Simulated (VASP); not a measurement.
# CuI in VASP: further runs

CuI is run at these levels: LDA; tasks: single point, molecular dynamics.

Program: VASP 6.6.1. These are calculated values, not measurements. Logs are shortened: lines on timing, memory, paths and dates and some standing lists are left out, and cuts for length are marked.

### 1 The cell of the first run

The typed cell holds 4 atoms: a = 8.574 Å, b = 4.287 Å, c = 4.287 Å, α = 60.00°, β = 60.00°, γ = 60.00°.

### 2 Single point, LDA

The input, INCAR:

```
SYSTEM = CuI
PREC = Accurate
ENCUT = 520
EDIFF = 1E-7
ISMEAR = -1
SIGMA = 0.08
LREAL = .FALSE.
LASPH = .TRUE.
NELM = 80
ALGO = Normal
ISIF = 2
LWAVE = .FALSE.
LCHARG = .FALSE.
GGA = CA
NBANDS = 26
```

The input, KPOINTS:

```
Automatic mesh
0
G
  3 5 5
  0 0 0
```

The input, POSCAR:

```
CuI
1.0
    0.0000000000      6.0630000000      6.0630000000
    3.0315000000      0.0000000000      3.0315000000
    3.0315000000      3.0315000000      0.0000000000
Cu I
2 2
Direct
    0.1270146792      0.2504545604      0.2467174666
    0.6295312552      0.2436021771      0.2423397658
    0.0004564572      0.0013842982      0.0019731156
    0.4984644565     -0.0021639452      0.0026778822
```

Potentials or basis: VASP PAW LDA potentials, release 64 (Cu, I).

Run with:

```bash
cat potpaw_LDA.64/Cu/POTCAR potpaw_LDA.64/I/POTCAR > POTCAR
mpirun -np 1 vasp_std > vasp.out
```

OUTCAR:

```text
SYSTEM = CuI
   PREC = Accurate
   ENCUT = 520
   EDIFF = 1E-7
   ISMEAR = -1
   LREAL = .FALSE.
   LASPH = .TRUE.
   NELM = 80
   ISIF = 2
   GGA = CA

 ion  position               nearest neighbor table
   1  0.127  0.250  0.247-   4 2.60   3 2.61   3 2.63   3 2.64
   2  0.630  0.244  0.242-   3 2.60   4 2.62   4 2.64   4 2.66
   3  0.000  0.001  0.002-   2 2.60   1 2.61   1 2.63   1 2.64
   4  0.498  0.998  0.003-   1 2.60   2 2.62   2 2.64   2 2.66

  LATTYP: Found a trigonal (rhomboedric) cell.
 ALAT       =     7.4256281552
 COS(alpha) =     0.8333333333

  Lattice vectors:

 A1 = (   3.0315000000,  -3.0315000000,  -6.0630000000)
 A2 = (   6.0630000000,  -3.0315000000,  -3.0315000000)
 A3 = (   3.0315000000,  -6.0630000000,  -3.0315000000)

Analysis of symmetry for initial positions (statically):
=====================================================================
 Subroutine PRICEL returns:
 Original cell was already a primitive cell.

 Routine SETGRP: Setting up the symmetry group for a
 trigonal (rhombohedral) supercell.

 Subroutine GETGRP returns: Found  1 space group operations
 (whereof  1 operations were pure point group operations)
 out of a pool of 12 trial point group operations.

The static configuration has the point symmetry C_1 .

Analysis of symmetry for dynamics (positions and initial velocities):
=====================================================================
 Subroutine PRICEL returns:
 Original cell was already a primitive cell.

 Routine SETGRP: Setting up the symmetry group for a
 trigonal (rhombohedral) supercell.

 Subroutine GETGRP returns: Found  1 space group operations
 (whereof  1 operations were pure point group operations)
 out of a pool of 12 trial point group operations.

The dynamic configuration has the point symmetry C_1 .

 Subroutine INISYM returns: Found  1 space group operations
 (whereof  1 operations are pure point group operations),
 and found     1 'primitive' translations

----------------------------------------------------------------------------------------

                                     Primitive cell

  volume of cell :     111.4378

  direct lattice vectors                    reciprocal lattice vectors
     0.000000000  6.063000000  6.063000000    -0.082467425  0.082467425  0.082467425
     3.031500000  0.000000000  3.031500000     0.164934851 -0.164934851  0.164934851
     3.031500000  3.031500000  0.000000000     0.164934851  0.164934851 -0.164934851

  length of vectors
     8.574376829  4.287188414  4.287188414     0.142837771  0.285675541  0.285675541

  position of ions in fractional coordinates (direct lattice)
     0.127014679  0.250454560  0.246717467
     0.629531255  0.243602177  0.242339766
     0.000456457  0.001384298  0.001973116
     0.498464457  0.997836055  0.002677882

  ion indices of the primitive-cell ions
   primitive index   ion index
                 1           1
                 2           2
                 3           3
                 4           4

----------------------------------------------------------------------------------------

 KPOINTS: Automatic mesh

Automatic generation of k-mesh.
 Grid dimensions read from file:
 generate k-points for:    3    5    5

 Generating k-lattice:

  Cartesian coordinates                     Fractional coordinates (reciprocal lattice)
    -0.027489142  0.027489142  0.027489142     0.333333333  0.000000000  0.000000000
     0.032986970 -0.032986970  0.032986970     0.000000000  0.200000000  0.000000000
     0.032986970  0.032986970 -0.032986970     0.000000000  0.000000000  0.200000000

  Length of vectors
     0.047612590  0.057135108  0.057135108

  Shift w.r.t. Gamma in fractional coordinates (k-lattice)
     0.000000000  0.000000000  0.000000000

 -----------------------------------------------------------------------------
|                                                                             |
|           W    W    AA    RRRRR   N    N  II  N    N   GGGG   !!!           |
|           W    W   A  A   R    R  NN   N  II  NN   N  G    G  !!!           |
|           W    W  A    A  R    R  N N  N  II  N N  N  G       !!!           |
|           W WW W  AAAAAA  RRRRR   N  N N  II  N  N N  G  GGG   !            |
|           WW  WW  A    A  R   R   N   NN  II  N   NN  G    G                |
|           W    W  A    A  R    R  N    N  II  N    N   GGGG   !!!           |
|                                                                             |
|     Your reciprocal lattice and k-lattice belong to different lattice       |
|     classes:                                                                |
|                                                                             |
|        The reciprocal lattice is rhombohedral (trigonal),                   |
|        whereas your k-lattice is base-centered monoclinic.                  |
|                                                                             |
|     Results are often still useful ...                                      |
|                                                                             |
 -----------------------------------------------------------------------------

 WARNING: IBZKPT: internal override: KBLOWUP is changed to .FALSE.
      ... skipping the blow-up phase ...

 Subroutine IBZKPT returns following result:
 ===========================================

 Found     38 irreducible k-points:

 Following reciprocal coordinates:
            Coordinates               Weight
  0.000000  0.000000  0.000000      1.000000
  0.333333  0.000000  0.000000      2.000000
  0.000000  0.200000  0.000000      2.000000
  0.333333  0.200000  0.000000      2.000000
 -0.333333  0.200000  0.000000      2.000000
  0.000000  0.400000  0.000000      2.000000
[... 16 lines left out ...]
 -0.333333 -0.200000  0.200000      2.000000
  0.000000  0.000000  0.400000      2.000000
 [... further k-points ...]
   k-points           NKPTS =     38   k-points in BZ     NKDIM =     38   number of bands    NBANDS=     26
   number of dos      NEDOS =    301   number of ions     NIONS =      4
   total plane-waves  NPLWV =  65536
   dimension x,y,z NGX =    64 NGY =   32 NGZ =   32
   dimension x,y,z NGXF=   128 NGYF=   64 NGZF=   64
   ions per type =               2   2
   NGX,Y,Z   is equivalent  to a cutoff of  12.41, 12.41, 12.41 a.u.
   NGXF,Y,Z  is equivalent  to a cutoff of  24.82, 24.82, 24.82 a.u.
 SYSTEM =  CuI
   PREC   = accura    normal or accurate (medium, high low for compatibility)
   ISTART =      0    job   : 0-new  1-cont  2-samecut
   ICHARG =      2    charge: 1-file 2-atom 10-const
   ISPIN  =      1    spin polarized calculation?
   LNONCOLLINEAR =      F non collinear calculations
   LSORBIT =      F    spin-orbit coupling
   LASPH  =      T    aspherical Exc in radial PAW
   ENCUT  =  520.0 eV  38.22 Ry    6.18 a.u.  15.94  7.97  7.97*2*pi/ulx,y,z
   NELM   =     80;   NELMIN=  2; NELMDL= -5     # of ELM steps
   EDIFF  = 0.1E-06   stopping-criterion for ELM
   LREAL  =      F    real-space projection
   EDIFFG = 0.1E-05   stopping-criterion for IOM
   NSW    =      0    number of steps for IOM
   IBRION =     -1    ionic relax: 0-MD 1-quasi-New 2-CG
   NFREE  =      0    steps in history (QN), initial steepest desc. (CG)
   ISIF   =      2    stress and relaxation
   ISYM   =      2    0-nonsym 1-usesym 2-fastsym
   POTIM  = 0.5000    time-step for ionic-motion
   TEBEG  =    0.0;   TEEND  =   0.0 temperature during run
   PSTRESS=    0.0 pullay stress
   NELECT =      36.0000    total number of electrons
   NUPDOWN=      -1.0000    fix difference up-down
   EMIN   =  10.00;   EMAX   =-10.00  energy-range for DOS
   EFERMI =   0.00;   METHOD = LEGACY
   ISMEAR =    -1;   SIGMA  =   0.08  broadening in eV -4-tet -1-fermi 0-gaus
   EFERMI_NEDOS =   21; number of points for ismear=-14 and -15
   IALGO  =     38    algorithm
   IMIX   =      4    mixing-type and parameters
     AMIX     =   0.40;   BMIX     =  1.00
     AMIX_MAG =   1.60;   BMIX_MAG =  1.00
  volume/ion in A,a.u.               =      27.86       188.00
  Fermi-wavevector in a.u.,A,eV,Ry     =   1.123306  2.122741 17.168055  1.261816
  Thomas-Fermi vector in A             =   2.259971
   LORBIT       =      0    0 simple, 1 ext, 2 COOP (PROOUT), +10 PAW based schemes
   GGA     = CA    functional components
   LHFCALC =     F    Hartree Fock is set to
   AEXX    =    0.0000 exact exchange contribution
   IVDW    =     0    specifies the selected vdW correction
   LEPSILON=     F    determine dielectric tensor
   LRPA    =     F    only Hartree local field effects (RPA)
 non-spin polarized calculation
  energy-cutoff  :      520.00
  volume of cell :      111.44
 maximum number of plane-waves:      3024
   NGX = 31   NGY = 15   NGZ = 15

 number of electron      35.9999995 magnetization

 Free energy of the ion-electron system (eV)
  ---------------------------------------------------
  ext. energy  EPLUGINS =         0.00000000
  ---------------------------------------------------
  free energy    TOTEN  =       -13.82214904 eV

  energy without entropy =      -13.82202512  energy(sigma->0) =      -13.82208708

 E-fermi :   4.7201     XC(G=0):  -9.3081

 val. band max:        4.1787350163   @ k =   0.0000   0.0000   0.0000
 cond. band min:       5.1651812749   @ k =   0.0000   0.0000   0.0000
 fundamental gap:      0.9864462586
 Fermi energy:         4.7201241116

 k-point     1 :       0.0000    0.0000    0.0000
  band No.  band energies     occupation
      1      -9.8144      2.00000
      2      -9.2537      2.00000
      3      -1.4286      2.00000
      4       0.4912      2.00000
      5       0.5305      2.00000
      6       0.5654      2.00000
[... 18 lines left out ...]
     25       9.6344      0.00000
     26      11.4431      0.00000

 k-point     2 :       0.3333    0.0000    0.0000
  band No.  band energies     occupation
      1      -9.6888      2.00000
      2      -9.4073      2.00000
      3      -0.9620      2.00000
      4       0.0021      2.00000
      5       0.5368      2.00000
      6       0.5705      2.00000
[... 18 lines left out ...]
     25       9.6981      0.00000
[... 608 lines left out ...]
     25      10.7354      0.00000
     26      12.1326      0.00000

 k-point    24 :       0.0000    0.0000    0.4000
  band No.  band energies     occupation
      1      -9.3247      2.00000
      2      -9.0886      2.00000
      3      -1.2939      2.00000
      4      -1.1730      2.00000
      5       0.3340      2.00000
      6       0.4708      2.00000
[... 18 lines left out ...]
     25      12.3435      0.00000
     26      12.7269      0.00000

 [... further k-points ...]
[... 5 lines left out ...]
  --------------------------------------------------------------------------------------
  -------------------------------------------------------------------------------------
  Total       -2.9562463     -2.9549240     -2.9560369     -0.0430727      0.1095722      0.0064918
  in kB      -42.5028933    -42.4838822    -42.4998823     -0.6192699      1.5753536      0.0933345
  external PRESSURE =     -42.4955526 kB  Pullay stress =       0.0000000 kB

 VOLUME and BASIS-vectors are now :
 -----------------------------------------------------------------------------
  energy-cutoff  :      520.00
  volume of cell :      111.44
      direct lattice vectors                 reciprocal lattice vectors
     0.000000000  6.063000000  6.063000000    -0.082467425  0.082467425  0.082467425
     3.031500000  0.000000000  3.031500000     0.164934851 -0.164934851  0.164934851
     3.031500000  3.031500000  0.000000000     0.164934851  0.164934851 -0.164934851

 POSITION                                       TOTAL-FORCE (eV/Angst)
 -----------------------------------------------------------------------------------
      1.50718      1.51801      1.52934         0.046855      0.005772     -0.019969
      1.47313      4.55150      4.55533         0.081886     -0.008504     -0.037963
      0.01018      0.00875      0.00696        -0.045083     -0.020956     -0.004476
      3.03306      3.03031      6.04713        -0.083658      0.023689      0.062408
 -----------------------------------------------------------------------------------
    total drift:                                0.000784      0.000377     -0.000116

  FREE ENERGIE OF THE ION-ELECTRON SYSTEM (eV)
  ---------------------------------------------------
  free  energy   TOTEN  =       -13.8221490373 eV

  energy  without entropy=      -13.8220251190  energy(sigma->0) =      -13.82208708
```

It took 3.6 min on 1 thread of Oxide Virtual Turin-like, shared host; peak memory 0.23 GiB.

What came out:

```
Free energy            : -13.8221 eV
Pressure               : -4.2 GPa
Largest force          : 0.107 eV/Å
Band gap on the k mesh : 0.99 eV
```

Forces on the atoms (eV/Å):
```
Cu   0.047  0.006 -0.020
Cu   0.082 -0.009 -0.038
I   -0.045 -0.021 -0.004
I   -0.084  0.024  0.062
```

Stress tensor (GPa, compression positive):
```
-4.25 -0.06  0.01
-0.06 -4.25  0.16
 0.01  0.16 -4.25
```

Caveat: the cell stands under tension; spin-orbit coupling is left out, which moves the levels of the heavy elements.

(Continued in part 2 of 2.)
